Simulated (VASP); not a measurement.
# How SCF solver and k-mesh change a VASP run on Moissanite 6O SiC

Aim: find what the SCF solver and k-mesh change for Moissanite 6O SiC, and what they cost. The series runs use LDA. The SCF solver tried: ALGO = Normal; ALGO = Fast; ALGO = VeryFast; ALGO = All; ALGO = Damped; AMIX = 0.1, BMIX = 0.01; AMIX = 0.8; IMIX = 1, AMIX = 0.2. The k-mesh tried: 2 2 1; 3 3 1; 4 4 1; 6 6 1; 7 7 2; 10 10 2; 12 12 3; 15 15 3. The start is a cell from a database of measured crystal structures.

Main program and level: VASP 6.6.1; LDA; plane waves and PAW (Si, C).

Report form: the programs' logs are mostly left out.

## Step 1: The structure

The structure is orthorhombic, space group Cmc2_1 (No. 36). Conventional cell: a = 3.078 Å, b = 5.335 Å, c = 15.122 Å, α = 90.00°, β = 90.00°, γ = 90.00°. Nearest to Si lie 4 C at 1.87 to 1.91 Å. Nearest to Si lie 4 C at 1.87 to 1.92 Å. Si has 4 C at 1.87 to 1.92 Å nearest. Nearest to C lie 4 Si at 1.87 to 1.92 Å. C has 4 Si at 1.87 to 1.92 Å nearest. Nearest to C lie 4 Si at 1.87 to 1.91 Å. Farther neighbours are not listed.

Structure file:

```cif
data_structure
_symmetry_space_group_name_H-M 'P 1'
_symmetry_Int_Tables_number 1
_cell_length_a 3.0796
_cell_length_b 3.0796
_cell_length_c 15.1219
_cell_angle_alpha 90.000
_cell_angle_beta 90.000
_cell_angle_gamma 120.038
_cell_volume 124.15
loop_
_atom_site_label
_atom_site_type_symbol
_atom_site_fract_x
_atom_site_fract_y
_atom_site_fract_z
_atom_site_occupancy
Si1 Si 0.16730 0.83270 0.85800 1
Si2 Si 0.83270 0.16730 0.35800 1
Si3 Si 0.50070 0.49930 0.52410 1
Si4 Si 0.49930 0.50070 0.02410 1
Si5 Si 0.83570 0.16430 0.69124 1
Si6 Si 0.16430 0.83570 0.19124 1
C7 C 0.49600 0.50400 0.65030 1
C8 C 0.50400 0.49600 0.15030 1
C9 C 0.16000 0.84000 0.98170 1
C10 C 0.84000 0.16000 0.48170 1
C11 C 0.82900 0.17100 0.81680 1
C12 C 0.17100 0.82900 0.31680 1
```

## Step 2: SCF solver: ALGO = Normal

All solvers should reach one answer; they differ in cycles and robustness. LDA, the lowest rung, knows the local density alone.

Contents of INCAR:

```
SYSTEM = SiC
PREC = Accurate
ENCUT = 520
EDIFF = 1E-06
NELM = 100
ISMEAR = -1
SIGMA = 0.05
LREAL = .FALSE.
ALGO = Normal
GGA = CA
NBANDS = 36
LORBIT = 11
LWAVE = .FALSE.
LCHARG = .FALSE.
KPAR = 8
ISIF = 2
```

Contents of POSCAR:

```
SiC
1.0
    1.5389000000     -2.6675000000      0.0000000000
    1.5389000000      2.6675000000      0.0000000000
    0.0000000000      0.0000000000     15.1219000000
Si C
6 6
Direct
    0.1673000000      0.8327000000      0.8580000000
    0.8327000000      0.1673000000      0.3580000000
    0.5007000000      0.4993000000      0.5241000000
    0.4993000000      0.5007000000      0.0241000000
    0.8357000000      0.1643000000      0.6912400000
    0.1643000000      0.8357000000      0.1912400000
    0.4960000000      0.5040000000      0.6503000000
    0.5040000000      0.4960000000      0.1503000000
    0.1600000000      0.8400000000      0.9817000000
    0.8400000000      0.1600000000      0.4817000000
    0.8290000000      0.1710000000      0.8168000000
    0.1710000000      0.8290000000      0.3168000000
```

Contents of KPOINTS:

```
Automatic mesh
0
Gamma
7 7 2
0 0 0
```

PAW data sets: Si and C (PBE family, release 64).

On the command line:

```sh
mpirun -np 8 vasp_std
```

Elapsed: 21 s, on 8 MPI ranks of Intel Xeon Platinum 8259CL at 2.50GHz (Skylake/Cascade Lake), shared host; peak memory 2.2 GiB.

The gap is read on the k-mesh alone, so it is an upper bound where the band edges lie off the mesh. The PAW data sets were made with PBE, though LDA sets exist; this is a small mismatch.

A gap read on the k-mesh alone can miss the band edges.

This step gave:

```yaml
scf_cycles: 14
electrons: 48
bands: 36
irreducible_k_points: 32
symmetry_operations: 4
free_energy_toten: -99.4480 eV
fermi_energy: 9.016 eV
pressure: -2.657 GPa
metallic: no
valence_top_at_k: 0, 0, 0
conduction_bottom_at_k: -0.4286, 0.4286, 0
least_direct_gap_at_k: 0.4286, 0, 0
gap_on_the_k_mesh: 1.965 eV
least_direct_gap_on_the_k_mesh: 3.158 eV
```

The series starts at -8.2873 eV an atom and -2.66 GPa, after 14 cycles in 21 s.

## Step 3: SCF solver: ALGO = Fast

INCAR: that of step 2 with these lines changed.

```diff
@@ -8,3 +8,3 @@
 LREAL = .FALSE.
-ALGO = Normal
+ALGO = Fast
 GGA = CA
```

POSCAR is that of step 2.

KPOINTS is that of step 2.

On the command line:

```sh
mpirun -np 8 vasp_std
```

Run time: 25 s. Hardware: 8 MPI ranks; peak memory 2.2 GiB.

Against the first of the series the energy stays within 0.01 meV an atom; the pressure moves by -0.02 GPa, after 15 cycles in 25 s.

## Step 4: SCF solver: ALGO = VeryFast

INCAR: that of step 3 with these lines changed.

```diff
@@ -8,3 +8,3 @@
 LREAL = .FALSE.
-ALGO = Fast
+ALGO = VeryFast
 GGA = CA
```

POSCAR is that of step 3.

KPOINTS is that of step 3.

On the command line:

```sh
mpirun -np 8 vasp_std
```

It took 31 s on 8 MPI ranks; peak memory 2.2 GiB; 3.2 min of CPU time.

Against the first of the series the energy stays within 0.01 meV an atom and the pressure within 0.01 GPa, after 21 cycles in 31 s.

## Step 5: SCF solver: ALGO = All

INCAR: that of step 4 with these lines changed.

```diff
@@ -8,3 +8,3 @@
 LREAL = .FALSE.
-ALGO = VeryFast
+ALGO = All
 GGA = CA
```

POSCAR is that of step 4.

KPOINTS is that of step 4.

On the command line:

```sh
mpirun -np 8 vasp_std
```

Run time: 21 s. Hardware: 8 MPI ranks; peak memory 2.9 GiB.

Against the first of the series the energy stays within 0.01 meV an atom and the pressure within 0.01 GPa, after 16 cycles in 21 s.

## Step 6: SCF solver: ALGO = Damped

INCAR: that of step 5 with these lines changed.

```diff
@@ -8,3 +8,3 @@
 LREAL = .FALSE.
-ALGO = All
+ALGO = Damped
 GGA = CA
```

POSCAR is that of step 5.

KPOINTS is that of step 5.

On the command line:

```sh
mpirun -np 8 vasp_std
```

It took 25 s on 8 MPI ranks; peak memory 2.9 GiB; 2.5 min of CPU time.

Against the first of the series the energy stays within 0.01 meV an atom; the pressure moves by +0.01 GPa, after 24 cycles in 25 s.

## Step 7: SCF solver: AMIX = 0.1, BMIX = 0.01

INCAR: that of step 6 with these lines changed.

```diff
@@ -8,3 +8,3 @@
 LREAL = .FALSE.
-ALGO = Damped
+ALGO = Normal
 GGA = CA
@@ -16 +16,3 @@
 ISIF = 2
+AMIX = 0.1
+BMIX = 0.01
```

POSCAR is that of step 6.

KPOINTS is that of step 6.

On the command line:

```sh
mpirun -np 8 vasp_std
```

The job ended after 29 s (8 MPI ranks; peak memory 2.2 GiB).

Against the first of the series the energy stays within 0.01 meV an atom; the pressure moves by -0.02 GPa, after 20 cycles in 29 s.

## Step 8: SCF solver: AMIX = 0.8

INCAR: that of step 7 with these lines changed.

```diff
@@ -16,3 +16,2 @@
 ISIF = 2
-AMIX = 0.1
-BMIX = 0.01
+AMIX = 0.8
```

POSCAR is that of step 7.

KPOINTS is that of step 7.

On the command line:

```sh
mpirun -np 8 vasp_std
```

Run time: 21 s. Hardware: 8 MPI ranks; peak memory 2.2 GiB; 2.1 min of CPU time.

Against the first of the series the energy stays within 0.01 meV an atom; the pressure moves by -0.01 GPa, after 14 cycles in 21 s.

## Step 9: SCF solver: IMIX = 1, AMIX = 0.2

INCAR: that of step 8 with these lines changed.

```diff
@@ -16,2 +16,3 @@
 ISIF = 2
-AMIX = 0.8
+IMIX = 1
+AMIX = 0.2
```

POSCAR is that of step 8.

KPOINTS is that of step 8.

On the command line:

```sh
mpirun -np 8 vasp_std
```

Wall time 43 s (8 MPI ranks); peak memory 1.9 GiB; 4.5 min of CPU time.

Against the first of the series the energy stays within 0.01 meV an atom and the pressure within 0.01 GPa, after 34 cycles in 43 s.

## Step 10: The SCF solver series as a table

This step: convergence of LDA results with the solver; plane waves and PAW (VASP 6.6.1).

This step runs nothing: it gathers the runs above.

Differences are taken from the run with ALGO = Normal. Results of the series, by row:

| setting | status | energy less the reference (meV/atom) | pressure (GPa) | largest force difference (meV/Å) | gap (eV) | SCF cycles | wall time (s) |
| --- | --- | --- | --- | --- | --- | --- | --- |
| ALGO = Normal | converged | 0 | -2.657 | 0 | 1.965 | 14 | 21 |
| ALGO = Fast | converged | -1.72e-4 | -2.681 | 0.082 | 1.964 | 15 | 25 |
| ALGO = VeryFast | converged | 8.33e-6 | -2.662 | 0.131 | 1.965 | 21 | 31 |
| ALGO = All | converged | 3.33e-6 | -2.658 | 0.258 | 1.965 | 16 | 21 |
| ALGO = Damped | converged | 3.75e-5 | -2.652 | 0.113 | 1.965 | 24 | 25 |
| AMIX = 0.1, BMIX = 0.01 | converged | -2.08e-4 | -2.673 | 1.273 | 1.964 | 20 | 29 |
| AMIX = 0.8 | converged | -4.33e-5 | -2.665 | 0.839 | 1.965 | 14 | 21 |
| IMIX = 1, AMIX = 0.2 | converged | -7.67e-5 | -2.653 | 0.064 | 1.965 | 34 | 43 |

## Step 11: K-mesh: 2 2 1

This step: LDA; plane waves and PAW (Si, C) (VASP 6.6.1).

The sum over the zone converges with the mesh, fast for insulators and slowly for metals.

INCAR: that of step 9 with these lines changed.

```diff
@@ -14,5 +14,3 @@
 LCHARG = .FALSE.
-KPAR = 8
+NCORE = 8
 ISIF = 2
-IMIX = 1
-AMIX = 0.2
```

POSCAR is that of step 9.

Contents of KPOINTS:

```
Automatic mesh
0
Gamma
2 2 1
0 0 0
```

On the command line:

```sh
mpirun -np 8 vasp_std
```

Run time: 3.2 s. Hardware: 8 MPI ranks; peak memory 0.86 GiB.

Numbers from this step:

| Property | Result |
| --- | --- |
| SCF cycles | 13 |
| irreducible k-points | 3 |
| free energy (TOTEN) | -92.2779 eV |
| Fermi energy | 9.114 eV |
| pressure | 0.8584 GPa |
| conduction bottom at k | 0.5, 0.5, 0 |
| least direct gap at k | 0.5, 0, 0 |
| gap on the k-mesh | 1.601 eV |
| least direct gap on the k-mesh | 2.892 eV |

The series starts at -7.6898 eV an atom and 0.86 GPa, after 13 cycles in 3.2 s.

## Step 12: K-mesh: 3 3 1

INCAR is that of step 11.

POSCAR is that of step 11.

Contents of KPOINTS:

```
Automatic mesh
0
Gamma
3 3 1
0 0 0
```

On the command line:

```sh
mpirun -np 8 vasp_std
```

The job ended after 3.8 s (8 MPI ranks; peak memory 0.86 GiB).

Against the run before the energy moves by -466.33 meV an atom and the pressure by -2.75 GPa, after 13 cycles in 3.8 s.

## Step 13: K-mesh: 4 4 1

INCAR: that of step 12 with these lines changed.

```diff
@@ -14,3 +14,4 @@
 LCHARG = .FALSE.
-NCORE = 8
+KPAR = 2
+NCORE = 4
 ISIF = 2
```

POSCAR is that of step 12.

Contents of KPOINTS:

```
Automatic mesh
0
Gamma
4 4 1
0 0 0
```

On the command line:

```sh
mpirun -np 8 vasp_std
```

It took 6.2 s on 8 MPI ranks; peak memory 1.1 GiB.

Against the run before the energy moves by -100.19 meV an atom and the pressure by -0.64 GPa, after 14 cycles in 6.2 s.

## Step 14: K-mesh: 6 6 1

INCAR: that of step 13 with these lines changed.

```diff
@@ -14,4 +14,4 @@
 LCHARG = .FALSE.
-KPAR = 2
-NCORE = 4
+KPAR = 4
+NCORE = 2
 ISIF = 2
```

POSCAR is that of step 13.

Contents of KPOINTS:

```
Automatic mesh
0
Gamma
6 6 1
0 0 0
```

On the command line:

```sh
mpirun -np 8 vasp_std
```

Elapsed: 11 s, on 8 MPI ranks; peak memory 1.3 GiB; 67 s of CPU time.

Against the run before the energy moves by -28.55 meV an atom and the pressure by -0.12 GPa, after 14 cycles in 11 s.

## Step 15: K-mesh: 7 7 2

INCAR: that of step 14 with these lines changed.

```diff
@@ -14,4 +14,3 @@
 LCHARG = .FALSE.
-KPAR = 4
-NCORE = 2
+KPAR = 8
 ISIF = 2
```

POSCAR is that of step 14.

Contents of KPOINTS:

```
Automatic mesh
0
Gamma
7 7 2
0 0 0
```

On the command line:

```sh
mpirun -np 8 vasp_std
```

Run time: 21 s. Hardware: 8 MPI ranks; peak memory 2.2 GiB.

Against the run before the energy moves by -2.43 meV an atom and the pressure by -0.01 GPa, after 14 cycles in 21 s.

## Step 16: K-mesh: 10 10 2

INCAR is that of step 15.

POSCAR is that of step 15.

Contents of KPOINTS:

```
Automatic mesh
0
Gamma
10 10 2
0 0 0
```

On the command line:

```sh
mpirun -np 8 vasp_std
```

Run time: 36 s. Hardware: 8 MPI ranks; peak memory 2.8 GiB.

Against the run before the energy moves by -0.87 meV an atom while the pressure stays within 0.01 GPa, after 14 cycles in 36 s.

## Step 17: K-mesh: 12 12 3

INCAR is that of step 16.

POSCAR is that of step 16.

Contents of KPOINTS:

```
Automatic mesh
0
Gamma
12 12 3
0 0 0
```

On the command line:

```sh
mpirun -np 8 vasp_std
```

Run time: 49 s. Hardware: 8 MPI ranks; peak memory 3.1 GiB.

Against the run before the energy moves by -0.03 meV an atom while the pressure stays within 0.01 GPa, after 14 cycles in 49 s.

## Step 18: K-mesh: 15 15 3

INCAR is that of step 17.

POSCAR is that of step 17.

Contents of KPOINTS:

```
Automatic mesh
0
Gamma
15 15 3
0 0 0
```

On the command line:

```sh
mpirun -np 8 vasp_std
```

Wall time 70 s (8 MPI ranks); peak memory 3.9 GiB; 7.3 min of CPU time.

Against the run before the energy stays within 0.01 meV an atom and the pressure within 0.01 GPa, after 14 cycles in 70 s.

## Step 19: The k-mesh series as a table

This step: convergence of LDA results with the mesh; plane waves and PAW (VASP 6.6.1).

No new run; the numbers come from the runs before.

Differences are taken from the run with 15 15 3. Results of the series, by row:

| setting | status | energy less the reference (meV/atom) | pressure (GPa) | largest force difference (meV/Å) | gap (eV) | SCF cycles | wall time (s) |
| --- | --- | --- | --- | --- | --- | --- | --- |
| 2 2 1 | converged | 598.4 | 0.8584 | 483 | 1.601 | 13 | 3.2 |
| 3 3 1 | converged | 132.1 | -1.887 | 120.6 | 2.526 | 13 | 3.8 |
| 4 4 1 | converged | 31.89 | -2.523 | 59.65 | 1.798 | 14 | 6.2 |
| 6 6 1 | converged | 3.343 | -2.647 | 14.95 | 1.82 | 14 | 11.2 |
| 7 7 2 | converged | 0.9092 | -2.657 | 2.418 | 1.965 | 14 | 21 |
| 10 10 2 | converged | 0.03833 | -2.662 | 0.179 | 1.824 | 14 | 36 |
| 12 12 3 | converged | 0.004592 | -2.663 | 0.024 | 1.824 | 14 | 49 |
| 15 15 3 | converged | 0 | -2.663 | 0 | 1.855 | 14 | 70 |

## Step 20: Outcome

| Property | Result |
| --- | --- |
| fewest SCF cycles | ALGO = Normal; AMIX = 0.8 (14) |
| most SCF cycles among converged runs | IMIX = 1, AMIX = 0.2 (34) |
| spread of the pressure over the SCF solver | 0.0284 GPa |
| spread of the energy over the SCF solver | 2.5e-4 meV/atom |
| k-mesh from which the energy stays within 10 meV/atom of the reference | 6 6 1 |
| k-mesh from which the energy stays within 1 meV/atom of the reference | 7 7 2 |
| k-mesh from which the pressure stays within 0.2 GPa of the reference | 4 4 1 |
| spread of the pressure over the k-mesh | 3.52 GPa |
| spread of the energy over the k-mesh | 598 meV/atom |

All SCF solvers that converged agree within 0.05 meV an atom. No setting beats the 21 s of ALGO = Normal by a fifth or more; the slowest converged run is IMIX = 1, AMIX = 0.2, at 43 s. On a shared host such times are rough. From 7 7 2 on, the energy stays within 1 meV an atom of the reference, at 30 % of its time. The pressure holds within 0.2 GPa from 4 4 1 on. The gap in the table jumps with the points that each mesh happens to hold, and is no measure of convergence. Differences are taken from the run with 15 15 3, which is itself not the exact limit. The runs at 2 2 1; 3 3 1; 4 4 1 are over 30 meV an atom or 2 GPa off and describe the material poorly.

[Lines on the potential files, build, host, timing and source positions are cut from VASP's logs without a mark.]

[Logs are printed without paths, hosts, clocks, repeated set-up lines and the standing remarks that a program may print on its own settings, such as how far it seeks lower states.]

[Hosts, paths, dates, database ids (printed as entryN), source tags and the programs' standing remarks are cut or masked in the printed files.]

[A measured line is paired with the nearest computed mode of its activity, which favours agreement.]

[In band tables of VASP the shares of atoms and orbitals are scaled to a sum of 1 inside the atoms' spheres.]
